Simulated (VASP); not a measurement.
# SnAs: the relaxed cell at several levels

Aim: relax SnAs at several levels and hold each cell against experiment. The levels: LDA, PBEsol, r2SCAN, r2SCAN + rVV10, optB86b-vdW, PBEsol + D3(BJ) and HSE06. LASPH is on for some levels and off for others; the table marks which. The start is a computed cell from the Materials Project.

Main program and level: VASP 6.6.1; LDA; plane waves and PAW (Sn_d, As), in the first sound run; inputs show where later runs differ.

Experimental background.

For SnAs, NaCl-type (rock salt) (crystal grown by two-step solid state reaction), “Detailed magneto-heat capacity analysis of SnAs topological superconductor” (2022, arxiv:2202.10664) gives, by powder XRD, Rietveld refinement: lattice constant a (cubic a) 5.721 Å [measurement temperature not stated, presumably room temperature].

## Step 1: Set-up

Before any relaxation, the start is as follows. The structure is cubic, space group Fm-3m (No. 225). Conventional cell: a = 5.754 Å, b = 5.754 Å, c = 5.754 Å, α = 90.00°, β = 90.00°, γ = 90.00°. Nearest to Sn lie 6 As at 2.88 Å. Nearest to As lie 6 Sn at 2.88 Å. Farther neighbours are not listed.

## Step 2: Relaxation with LDA, k-mesh 8×8×8

Properties are meant for the cell that this level of theory prefers, so cell and atoms are relaxed first (ISIF = 3) until forces and stress are small; EDIFFG sets the threshold. LDA, the lowest rung, knows the local density alone.

File INCAR:

```
SYSTEM = SnAs
PREC = Accurate
ENCUT = 520
EDIFF = 1E-06
NELM = 100
ISMEAR = -1
SIGMA = 0.05
LREAL = .FALSE.
ALGO = Normal
GGA = CA
NBANDS = 15
LORBIT = 11
LWAVE = .FALSE.
LCHARG = .FALSE.
KPAR = 2
IBRION = 2
NSW = 60
ISIF = 3
EDIFFG = -0.01
```

File POSCAR:

```
SnAs
1.0
    0.0000000000      2.8768709376      2.8768709376
    2.8768709376      0.0000000000      2.8768709376
    2.8768709376      2.8768709376      0.0000000000
Sn As
1 1
Direct
    0.5000000000      0.5000000000      0.5000000000
    0.0000000000      0.0000000000      0.0000000000
```

File KPOINTS:

```
Automatic mesh
0
Gamma
8 8 8
0 0 0
```

The projector-augmented-wave data sets are Sn_d and As (PBE family, release 64).

Started as:

```
$ mpirun -np 2 vasp_std
```

What it wrote:

```text
[banner, memory and clock lines left out]
running    2 mpi-ranks, on    1 nodes
 distrk:  each k-point on    1 cores,    2 groups
 distr:  one band on    1 cores,    1 groups

 POSCAR found type information on POSCAR SnAs
 POSCAR found :  2 types and       2 ions
|                                                                             |
|               ----> ADVICE to this user running VASP <----                  |
|                                                                             |
|     You enforced a specific xc type in the INCAR file but a different       |
|     [... a line on the potential file left out ...]
|     I HOPE YOU KNOW WHAT YOU ARE DOING!                                     |
|                                                                             |

 LDA part: xc-table for (Slater(with rela. corr.)+CA(PZ))
 , standard interpolation
 POSCAR, INCAR and KPOINTS ok, starting setup
 FFT: planning ... GRIDC
 FFT: planning ... GRID_SOFT
 FFT: planning ... GRID
 WAVECAR not read
 entering main loop
       N       E                     dE             d eps       ncg     rms          rms(c)
DAV:   1     0.109782030182E+03    0.10978E+03   -0.97507E+03   884   0.161E+03
DAV:   2    -0.169877462907E+01   -0.11148E+03   -0.10863E+03   961   0.362E+02
DAV:   3    -0.100305336530E+02   -0.83318E+01   -0.82602E+01  1115   0.844E+01
DAV:   4    -0.102059907175E+02   -0.17546E+00   -0.17542E+00  1010   0.135E+01
DAV:   5    -0.102112273381E+02   -0.52366E-02   -0.52365E-02  1168   0.233E+00    0.263E+00
DAV:   6    -0.100759074227E+02    0.13532E+00   -0.27256E-01  1287   0.587E+00    0.150E+00
DAV:   7    -0.100661770432E+02    0.97304E-02   -0.53927E-02  1138   0.200E+00    0.516E-01
DAV:   8    -0.100646343073E+02    0.15427E-02   -0.45488E-03  1117   0.715E-01    0.839E-02
DAV:   9    -0.100645502415E+02    0.84066E-04   -0.51463E-04  1183   0.246E-01    0.545E-02
DAV:  10    -0.100645511667E+02   -0.92521E-06   -0.41793E-05  1045   0.499E-02    0.306E-02
DAV:  11    -0.100645494970E+02    0.16697E-05   -0.14965E-05  1315   0.460E-02    0.366E-03
DAV:  12    -0.100645495264E+02   -0.29442E-07   -0.10452E-06   721   0.866E-03
   1 F= -.10064550E+02 E0= -.10059576E+02  d E =-.100645E+02
 curvature:   0.00 expect dE= 0.000E+00 dE for cont linesearch  0.000E+00
 trial: gam= 0.00000 g(F)=  0.906E-59 g(S)=  0.466E-01 ort = 0.000E+00 (trialstep = 0.100E+01)
 search vector abs. value=  0.466E-01
 bond charge predicted
       N       E                     dE             d eps       ncg     rms          rms(c)
DAV:   1    -0.106327532466E+02   -0.56820E+00   -0.11029E+01  1066   0.531E+01    0.413E+00
DAV:   2    -0.101823617417E+02    0.45039E+00   -0.77099E-01  1073   0.172E+01    0.179E+00
DAV:   3    -0.100799618014E+02    0.10240E+00   -0.26532E-01  1088   0.903E+00    0.285E-01
DAV:   4    -0.100772067431E+02    0.27551E-02   -0.11073E-02   891   0.109E+00    0.137E-01
DAV:   5    -0.100759752173E+02    0.12315E-02   -0.90245E-04  1251   0.323E-01    0.270E-02
DAV:   6    -0.100759289574E+02    0.46260E-04   -0.47432E-05  1082   0.781E-02    0.144E-02
DAV:   7    -0.100759267441E+02    0.22133E-05   -0.61240E-06   982   0.236E-02    0.299E-03
DAV:   8    -0.100759260562E+02    0.68790E-06   -0.61277E-07   540   0.834E-03
   2 F= -.10075926E+02 E0= -.10071106E+02  d E =-.113765E-01
 trial-energy change:   -0.011377  1 .order   -0.010620   -0.046640    0.025399
 step:   0.6615(harm=  0.6474)  dis= 0.00000  next Energy=   -10.080195 (dE=-0.156E-01)
 bond charge predicted
       N       E                     dE             d eps       ncg     rms          rms(c)
DAV:   1    -0.101429837034E+02   -0.67057E-01   -0.13611E+00  1073   0.206E+01    0.136E+00
DAV:   2    -0.100930485270E+02    0.49935E-01   -0.81436E-02  1073   0.525E+00    0.611E-01
DAV:   3    -0.100806939694E+02    0.12355E-01   -0.35521E-02  1104   0.319E+00    0.862E-02
DAV:   4    -0.100803993147E+02    0.29465E-03   -0.14358E-03   996   0.435E-01    0.418E-02
DAV:   5    -0.100802520185E+02    0.14730E-03   -0.97168E-05  1332   0.981E-02    0.125E-02
DAV:   6    -0.100802439937E+02    0.80248E-05   -0.23537E-05  1129   0.834E-02    0.469E-03
DAV:   7    -0.100802436038E+02    0.38995E-06   -0.11748E-06   568   0.145E-02
   3 F= -.10080244E+02 E0= -.10075261E+02  d E =-.156941E-01
 curvature:  -0.32 expect dE=-0.165E-06 dE for cont linesearch -0.165E-06
 trial: gam= 0.00000 g(F)=  0.414E-59 g(S)=  0.511E-06 ort =-0.154E-03 (trialstep = 0.932E+00)
 search vector abs. value=  0.511E-06
 reached required accuracy - stopping structural energy minimisation
```

The job ended after 19 s (2 MPI ranks of Intel Xeon Platinum 8259CL at 2.50GHz (Skylake/Cascade Lake), shared host; peak memory 0.32 GiB; 38 s of CPU time).

The logs omit lines about the potential files and the build; timing stands in the text.

OUTCAR, selected parts (step 2):

```text
ion  position               nearest neighbor table
   1  0.500  0.500  0.500-   2 2.88   2 2.88   2 2.88   2 2.88   2 2.88   2 2.88
   2  0.000  0.000  0.000-   1 2.88   1 2.88   1 2.88   1 2.88   1 2.88   1 2.88

  LATTYP: Found a face centered cubic cell.
 ALAT       =     5.7537418752

 Subroutine GETGRP returns: Found 48 space group operations
 (whereof 48 operations were pure point group operations)

The static configuration has the point symmetry O_h .

 Found     29 irreducible k-points:

   k-points           NKPTS =     29   k-points in BZ     NKDIM =     29   number of bands    NBANDS=     15

   dimension x,y,z NGX =    30 NGY =   30 NGZ =   30
   dimension x,y,z NGXF=    60 NGYF=   60 NGZF=   60

   ENCUT  =  520.0 eV  38.22 Ry    6.18 a.u.   7.56  7.56  7.56*2*pi/ulx,y,z

   NELECT =      19.0000    total number of electrons

 k-points in reciprocal lattice and weights: Automatic mesh
   0.00000000  0.00000000  0.00000000       0.002
   0.12500000  0.00000000  0.00000000       0.016
   0.25000000  0.00000000  0.00000000       0.016
   0.37500000  0.00000000  0.00000000       0.016
   0.50000000  0.00000000  0.00000000       0.008
   0.12500000  0.12500000  0.00000000       0.012
   0.25000000  0.12500000  0.00000000       0.047
   0.37500000  0.12500000  0.00000000       0.047
   0.50000000  0.12500000  0.00000000       0.047
[...]
-0.37500000  0.50000000  0.12500000       0.023
  -0.25000000  0.50000000  0.25000000       0.012

 average (electrostatic) potential at core
       1 -99.6540       2 -47.1052

 E-fermi :   6.9181

 k-point     1 :       0.0000    0.0000    0.0000
  band No.  band energies     occupation
    ...
      6      -6.3372      2.00000
      7       4.4208      2.00000
      8       5.9157      2.00000
      9       5.9157      2.00000
     10       5.9157      2.00000
     11      12.5412      0.00000
     12      12.5412      0.00000
     13      12.5412      0.00000
     14      13.1170      0.00000
     15      13.1170      0.00000

 k-point     2 :       0.1250    0.0000    0.0000
  band No.  band energies     occupation
    ...
      6      -6.1455      2.00000
      7       3.0370      2.00000
      8       5.9398      2.00000
      9       5.9398      2.00000
     10       6.9172      1.00930
     11      11.5172      0.00000
     12      11.5172      0.00000
     13      11.5798      0.00000
     14      13.1084      0.00000
     15      13.5612      0.00000

 k-point     3 :       0.2500    0.0000    0.0000
  band No.  band energies     occupation
    ...
      5     -14.3387      2.00000
      6      -5.5870      2.00000
      7       1.0659      2.00000
      8       6.0463      2.00000
      9       6.0463      2.00000
     10       7.7011      0.00000
     11      10.0274      0.00000
     12      10.0274      0.00000
     13      10.4776      0.00000
     14      13.6390      0.00000
    ...

  Total        0.0026572      0.0026572      0.0026572      0.0000000      0.0000000     -0.0000000
  in kB        0.0929273      0.0929273      0.0929273      0.0000000      0.0000000     -0.0000000
  external PRESSURE =       0.0929273 kB  Pullay stress =       0.0000000 kB

  energy-cutoff  :      520.00
  volume of cell :       45.81
      direct lattice vectors                 reciprocal lattice vectors
     0.000000000  2.840016795  2.840016795    -0.176055297  0.176055297  0.176055297
     2.840016795  0.000000000  2.840016795     0.176055297 -0.176055297  0.176055297
     2.840016795  2.840016795  0.000000000     0.176055297  0.176055297 -0.176055297

 POSITION                                       TOTAL-FORCE (eV/Angst)
 -----------------------------------------------------------------------------------
      2.84002      2.84002      2.84002        -0.000000     -0.000000      0.000000
      0.00000      0.00000      0.00000         0.000000      0.000000     -0.000000
 -----------------------------------------------------------------------------------
    total drift:                                0.000000      0.000000      0.000000

  FREE ENERGIE OF THE ION-ELECTRON SYSTEM (eV)
  ---------------------------------------------------
  free  energy   TOTEN  =       -10.0802436038 eV

  energy  without entropy=      -10.0702789278  energy(sigma->0) =      -10.07526127

 reached required accuracy - stopping structural energy minimisation

 total charge
# of ion       s       p       d       tot
------------------------------------------
    1        1.226   0.974  10.026  12.226
    2        1.273   1.462   0.035   2.770
--------------------------------------------------
tot          2.498   2.436  10.061  14.995

[... 3 further parts left out ...]
```

CONTCAR:

```
SnAs
   1.00000000000000
     0.0000000000000000    2.8400167951036157    2.8400167951036157
     2.8400167951036157    0.0000000000000000    2.8400167951036157
     2.8400167951036157    2.8400167951036157    0.0000000000000000
  Sn              As
     1     1
Direct
     0.5000000000000000    0.5000000000000000    0.5000000000000000
     0.0000000000000000    0.0000000000000000    0.0000000000000000
```

This run has no spin polarisation. Its electron count is odd, so without a moment it is a metal by construction. The k-mesh is coarse for a metal. The PAW data sets were made with PBE, though LDA sets exist; this is a small mismatch. The run keeps the 48 symmetry operations of its start, so it cannot find a distortion of lower symmetry.

Step by step:

```
step  energy less that of the first step (eV)  largest force (eV/Å)  pressure (GPa)  volume (Å³)
   1                                   0.0000                0.0000           -2.70        47.62
   2                                  -0.0114                0.0000            1.56        44.91
   3                                  -0.0157                0.0000            0.01        45.81
```

```csv
"conventional cell, symmetrised",before,after,change
a (Å),5.754,5.680,-1.3 %
b (Å),5.754,5.680,-1.3 %
c (Å),5.754,5.680,-1.3 %
volume (Å³/atom),23.81,22.91,-3.8 %
```

Final coordinates:

```
Sn As
1.0
     0.00000    2.84002    2.84002
     2.84002    0.00000    2.84002
     2.84002    2.84002    0.00000
Sn As
1 1
Direct
  0.50000 0.50000 0.50000
  0.00000 0.00000 0.00000
```

This step gave:

```yaml
electrons: 19
bands: 15
irreducible_k_points: 29
symmetry_operations: 48
free_energy_toten: -10.08 eV
energy_at_zero_smearing: -10.08 eV
fermi_energy: 6.918 eV
pressure: 0.009293 GPa
metallic: yes
scf_cycles_over_all_ionic_steps: 27
```

It ends with forces that vanish by symmetry and a pressure of 0.01 GPa. The conventional cell has a = 5.680 Å.

(Part 1 of 3 ends here.)

[Lines on the potential files, build, host, timing and source positions are cut from VASP's logs without a mark.]

[Logs are printed without paths, hosts, clocks, repeated set-up lines and the standing remarks that a program may print on its own settings, such as how far it seeks lower states.]

[Hosts, paths, dates, database ids (printed as entryN), source tags and the programs' standing remarks are cut or masked in the printed files.]

[A measured line is paired with the nearest computed mode of its activity, which favours agreement.]

[In band tables of VASP the shares of atoms and orbitals are scaled to a sum of 1 inside the atoms' spheres.]
